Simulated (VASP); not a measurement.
# FePSe3 with r2SCAN: from relaxation to properties, part 2 of 6

Aim: relax FePSe3 with r2SCAN, compute its properties on that cell and hold them against experiment. The start is a computed cell from the Materials Project.

VASP 6.6.1; r2SCAN, spin-polarised from a ferromagnetic start; plane waves and PAW (Fe, P, Se).

So far: Set-up; Relaxing cell and atoms (r2SCAN).

## 2. Relaxing cell and atoms (r2SCAN) (continued)

Parts of OUTCAR (step 2):

```text
ion  position               nearest neighbor table
   1  0.165  0.165  0.165-   5 2.40   6 2.40   7 2.40   8 2.41  10 2.41   9 2.41
   2  0.835  0.835  0.835-   8 2.40   9 2.40  10 2.40   5 2.41   7 2.41   6 2.41
   3  0.443  0.443  0.443-   4 2.17   7 2.35   6 2.35   5 2.35
   4  0.557  0.557  0.557-   3 2.17  10 2.35   9 2.35   8 2.35
   5  0.799  0.046  0.431-   3 2.35   1 2.40   2 2.41
   6  0.046  0.431  0.799-   3 2.35   1 2.40   2 2.41
   7  0.431  0.799  0.046-   3 2.35   1 2.40   2 2.41
   8  0.201  0.954  0.569-   4 2.35   2 2.40   1 2.41
   9  0.954  0.569  0.201-   4 2.35   2 2.40   1 2.41
  10  0.569  0.201  0.954-   4 2.35   2 2.40   1 2.41

  LATTYP: Found a trigonal (rhomboedric) cell.
 ALAT       =     7.2764425585
 COS(alpha) =     0.6409409893

 Subroutine GETGRP returns: Found  6 space group operations
 (whereof  6 operations were pure point group operations)

The static configuration has the point symmetry S_6 .

 Found     23 irreducible k-points:

   k-points           NKPTS =     23   k-points in BZ     NKDIM =     23   number of bands    NBANDS=     50

   dimension x,y,z NGX =    48 NGY =   48 NGZ =   48
   dimension x,y,z NGXF=    96 NGYF=   96 NGZF=   96

   ENCUT  =  400.0 eV  29.40 Ry    5.42 a.u.  11.87 11.87 11.87*2*pi/ulx,y,z

   NELECT =      62.0000    total number of electrons

 k-points in reciprocal lattice and weights: Automatic mesh
   0.00000000  0.00000000  0.00000000       0.008
   0.20000000  0.00000000 -0.00000000       0.048
   0.40000000 -0.00000000 -0.00000000       0.048
   0.20000000  0.20000000 -0.00000000       0.048
   0.40000000  0.20000000 -0.00000000       0.048
  -0.40000000  0.00000000 -0.20000000       0.048
  -0.40000000  0.20000000  0.00000000       0.048
   0.40000000 -0.00000000 -0.20000000       0.048
  -0.20000000  0.20000000  0.00000000       0.048
[...]
0.40000000  0.40000000  0.40000000       0.016
  -0.40000000  0.40000000  0.40000000       0.048

 average (electrostatic) potential at core
       1 -51.6392       2 -51.6392       3 -90.1494       4 -90.1494       5 -59.3709
       6 -59.3709       7 -59.3709       8 -59.3709       9 -59.3709      10 -59.3709

 E-fermi :   3.6074

 spin component 1
 k-point     1 :       0.0000    0.0000    0.0000
  band No.  band energies     occupation
    ...
     31       2.0310      1.00000
     32       2.4072      1.00000
     33       2.4072      1.00000
     34       3.0978      1.00000
     35       3.0978      1.00000
     36       5.0833      0.00000
     37       5.4080      0.00000
     38       6.1403      0.00000
     39       6.1403      0.00000
     40       6.6317      0.00000
    ...

 k-point     2 :       0.2000    0.0000   -0.0000
  band No.  band energies     occupation
    ...
     31       1.7071      1.00000
     32       2.3885      1.00000
     33       2.5189      1.00000
     34       2.6692      1.00000
     35       3.0317      1.00000
     36       5.5704      0.00000
     37       5.6869      0.00000
     38       6.2178      0.00000
     39       6.3097      0.00000
     40       6.5563      0.00000
    ...

 k-point     3 :       0.4000   -0.0000   -0.0000
  band No.  band energies     occupation
    ...
     31       1.8002      1.00000
     32       2.1216      1.00000
     33       2.4459      1.00000
     34       2.8588      1.00000
     35       2.9321      1.00000
     36       5.5757      0.00000
     37       5.6088      0.00000
     38       5.9450      0.00000
     39       6.4059      0.00000
     40       6.6626      0.00000
    ...

 k-point     4 :       0.2000    0.2000   -0.0000
  band No.  band energies     occupation
    ...
     31       1.6798      1.00000
     32       2.3740      1.00000
     33       2.5746      1.00000
     34       2.6539      1.00000
     35       2.9681      1.00000
     36       5.5692      0.00000
     37       5.7237      0.00000
     38       6.1669      0.00000
     39       6.3621      0.00000
     40       6.6531      0.00000
    ...

 k-point     5 :       0.4000    0.2000   -0.0000
  band No.  band energies     occupation
    ...
     31       1.6222      1.00000
     32       1.7919      1.00000
     33       2.6677      1.00000
     34       2.8096      1.00000
     35       2.9804      1.00000
     36       5.3724      0.00000
     37       5.5301      0.00000
     38       6.1230      0.00000
     39       6.4332      0.00000
     40       6.7139      0.00000
    ...

 k-point     6 :      -0.4000    0.0000   -0.2000
  band No.  band energies     occupation
    ...
     31       1.6528      1.00000
     32       2.1224      1.00000
     33       2.4465      1.00000
     34       2.8326      1.00000
     35       2.9759      1.00000
     36       5.3225      0.00000
     37       5.5354      0.00000
     38       6.2537      0.00000
     39       6.4941      0.00000
     40       6.7010      0.00000
    ...

  Total       -0.0064224     -0.0064224      0.0904792      0.0000002      0.0000000      0.0000000
  in kB       -0.0443355     -0.0443355      0.6245993      0.0000012      0.0000000      0.0000000
  external PRESSURE =       0.1786427 kB  Pullay stress =       0.0000000 kB

  energy-cutoff  :      400.00
  volume of cell :      232.09
      direct lattice vectors                 reciprocal lattice vectors
     3.133725048  1.809255538  6.822531353     0.159554586  0.092118809  0.048857721
    -3.133723782  1.809257731  6.822531353    -0.159554521  0.092118920  0.048857721
    -0.000001266 -3.618513269  6.822531353    -0.000000064 -0.184237729  0.048857721

 POSITION                                       TOTAL-FORCE (eV/Angst)
 -----------------------------------------------------------------------------------
     -0.00000     -0.00000      3.41196         0.000000      0.000000     -0.002439
     -0.00000      0.00000     17.05563        -0.000000     -0.000000      0.002439
     -0.00000      0.00000      9.13394         0.000000      0.000000     -0.005393
     -0.00000      0.00000     11.33365        -0.000000     -0.000000      0.005393
      2.13327      0.00029      8.59575        -0.000701      0.006739      0.001009
     -1.06638     -1.84761      8.59575         0.006187     -0.002762      0.001009
     -1.06689      1.84732      8.59575        -0.005486     -0.003977      0.001009
     -2.13327     -0.00029     11.87184         0.000701     -0.006739     -0.001009
      1.06638      1.84761     11.87184        -0.006187      0.002762     -0.001009
      1.06689     -1.84732     11.87184         0.005486      0.003977     -0.001009
 -----------------------------------------------------------------------------------
    total drift:                                0.000000     -0.000000     -0.000000

  FREE ENERGIE OF THE ION-ELECTRON SYSTEM (eV)
  ---------------------------------------------------
  free  energy   TOTEN  =      -134.9731561420 eV

  energy  without entropy=     -134.9688203044  energy(sigma->0) =     -134.97098822

 reached required accuracy - stopping structural energy minimisation

 total charge
# of ion       s       p       d       tot
------------------------------------------
    1        0.308   0.334   6.018   6.660
    2        0.308   0.334   6.018   6.660
    3        1.009   1.402   0.000   2.411
    4        1.009   1.402   0.000   2.411
    5        1.476   2.370   0.050   3.896
    6        1.476   2.370   0.050   3.896
    7        1.476   2.370   0.050   3.896
    8        1.476   2.370   0.050   3.896
    9        1.476   2.370   0.050   3.896
   10        1.476   2.370   0.050   3.896
--------------------------------------------------
tot         11.488  17.691  12.337  41.515

 magnetization (x)
# of ion       s       p       d       tot
------------------------------------------
    1        0.030   0.019   3.446   3.495
    2        0.030   0.019   3.446   3.495
    3       -0.007  -0.003   0.000  -0.010
    4       -0.007  -0.003   0.000  -0.010
    5        0.009   0.089   0.000   0.098
    6        0.009   0.089   0.000   0.098
    7        0.009   0.089   0.000   0.098
    8        0.009   0.089   0.000   0.098
    9        0.009   0.089   0.000   0.098
   10        0.009   0.089   0.000   0.098
--------------------------------------------------
tot          0.103   0.565   6.894   7.562

[... 6 further parts left out ...]
```

CONTCAR:

```
FePSe3
   1.00000000000000
     3.1337250482935279    1.8092555377765032    6.8225313530058980
    -3.1337237818119297    1.8092577313869804    6.8225313530058980
    -0.0000012664815994   -3.6185132691634836    6.8225313530058980
  Fe              P               Se
     2     2     6
Direct
     0.1667007289062886    0.1667007289062886    0.1667007289062886
     0.8332992710937116    0.8332992710937116    0.8332992710937116
     0.4462636254319512    0.4462636254319512    0.4462636254319512
     0.5537363745680489    0.5537363745680489    0.5537363745680489
     0.7603686243096585    0.0796234585527798    0.4199145506063120
     0.0796234585527801    0.4199145506063127    0.7603686243096579
     0.4199145506063118    0.7603686243096578    0.0796234585527808
     0.2396313756903413    0.9203765414472203    0.5800854493936877
     0.9203765414472201    0.5800854493936872    0.2396313756903422
     0.5800854493936883    0.2396313756903420    0.9203765414472194
```

The magnetic state follows from one typed start and may not be the lowest. Experiment finds antiferromagnetic order in this phase (below 122 K, arxiv:2207.08589), so this ferromagnetic run describes another state. The bonds form layers, held to each other by dispersion, which r2SCAN holds only at short range, so the spacing between them may come out too wide. This mesh shows a gap, but another run on the same cell finds none, so it misses the points where the bands meet. The PAW data sets were made with PBE, which is usual practice but a small mismatch for other functionals. After so large a change of volume the plane waves of the start cell no longer fit, so the final stress carries a basis-set error. The run keeps the 6 symmetry operations of its start, so it cannot find a distortion of lower symmetry.

The steps of the relaxation (22 of 42):

```csv
step,energy less that of the first step (eV),largest force (eV/Å),pressure (GPa),volume (Å³)
1,0.0000,0.7793,2.99,208.96
3,-0.1344,0.5764,-0.89,217.93
5,-0.3896,0.7310,-1.02,218.93
7,-0.3849,3.0524,7.67,221.84
9,-1.0053,1.8458,4.20,220.51
11,-1.0576,2.0006,4.13,222.31
13,-1.1064,1.9946,3.76,223.76
15,-1.3828,1.3030,0.70,230.90
17,-1.4431,0.6867,-1.21,236.27
19,-1.4874,0.0885,-0.53,233.92
21,-1.4926,0.2041,-0.23,232.93
22,-1.4977,0.1101,-0.08,232.49
24,-1.5022,0.1231,0.26,231.58
26,-1.5054,0.0489,-0.26,232.46
28,-1.5063,0.0328,-0.06,232.00
30,-1.5065,0.0416,-0.02,231.73
32,-1.5065,0.0488,0.03,231.69
34,-1.5067,0.0233,0.04,231.66
36,-1.5068,0.0122,0.06,231.58
38,-1.5068,0.0190,-0.04,231.94
40,-1.5068,0.0137,-0.02,231.83
42,-1.5070,0.0069,0.02,232.09
```

```csv
"conventional cell, symmetrised",before,after,change
a (Å),6.166,6.267,+1.6 %
b (Å),6.166,6.267,+1.6 %
c (Å),19.038,20.468,+7.5 %
volume (Å³/atom),20.90,23.21,+11.1 %
```

The atoms that moved most (Å, as changes of fractional coordinates times the final cell):

```csv
atom,dx,dy,dz,length
Se9,-0.140,-0.180,0.105,0.251
Se6,0.140,0.180,-0.105,0.251
Se8,0.226,-0.032,0.105,0.251
Se5,-0.226,0.032,-0.105,0.251
Se10,-0.085,0.212,0.105,0.251
Se7,0.085,-0.212,-0.105,0.251
P3,0.000,0.000,0.067,0.067
P4,0.000,0.000,-0.067,0.067
```

The relaxed structure:

```cif
data_structure
_symmetry_space_group_name_H-M 'P 1'
_symmetry_Int_Tables_number 1
_cell_length_a 7.7227
_cell_length_b 7.7227
_cell_length_c 7.7227
_cell_angle_alpha 47.880
_cell_angle_beta 47.880
_cell_angle_gamma 47.880
_cell_volume 232.09
loop_
_atom_site_label
_atom_site_type_symbol
_atom_site_fract_x
_atom_site_fract_y
_atom_site_fract_z
_atom_site_occupancy
Fe1 Fe 0.16670 0.16670 0.16670 1
Fe2 Fe 0.83330 0.83330 0.83330 1
P3 P 0.44626 0.44626 0.44626 1
P4 P 0.55374 0.55374 0.55374 1
Se5 Se 0.76037 0.07962 0.41991 1
Se6 Se 0.07962 0.41991 0.76037 1
Se7 Se 0.41991 0.76037 0.07962 1
Se8 Se 0.23963 0.92038 0.58009 1
Se9 Se 0.92038 0.58009 0.23963 1
Se10 Se 0.58009 0.23963 0.92038 1
```

This step gave:

```yaml
electrons: 62
bands: 50
irreducible_k_points: 23
symmetry_operations: 6
free_energy_toten: -134.9732 eV
energy_at_zero_smearing: -134.9710 eV
fermi_energy: 3.607 eV
pressure: 0.01786 GPa
moment_of_the_cell_from_the_last_line_of_the_log: 8 μB
scf_cycles_over_all_ionic_steps: 363
```

Spin moment in the PAW sphere by atom:

```csv
atom,spin moment in the PAW sphere (μB)
Fe1,3.50
Fe2,3.50
P3,-0.01
P4,-0.01
Se5,0.10
Se6,0.10
Se7,0.10
Se8,0.10
Se9,0.10
Se10,0.10
```

It ends with a largest force of 0.007 eV/Å and a pressure of 0.02 GPa.

Measured cost of this study's runs, whether or not they are used above (VASP, r2SCAN, spin-polarised, FePSe3, 10 atoms, cutoff 400 eV), all on 8 MPI ranks of Intel Xeon 6975P-C (Granite Rapids), shared host:

| run | k-mesh | wall time |
| --- | --- | --- |
| cell relaxation | 5×5×5 | 74 min |
| cell relaxation | 4×4×4 | 2.9 min |
| SCF | 4×4×4 | 2.8 min |
| SCF and bands | 4×4×4 | 13 min |
| SCF and DOS | 6×6×6 | 8.1 min |

(Part 2 of 6 ends here.)

[Lines on the potential files, build, host, timing and source positions are cut from VASP's logs without a mark.]

[Logs are printed without paths, hosts, clocks, repeated set-up lines and the standing remarks that a program may print on its own settings, such as how far it seeks lower states.]

[Hosts, paths, dates, database ids (printed as entryN), source tags and the programs' standing remarks are cut or masked in the printed files.]

[A measured line is paired with the nearest computed mode of its activity, which favours agreement.]

[In band tables of VASP the shares of atoms and orbitals are scaled to a sum of 1 inside the atoms' spheres.]
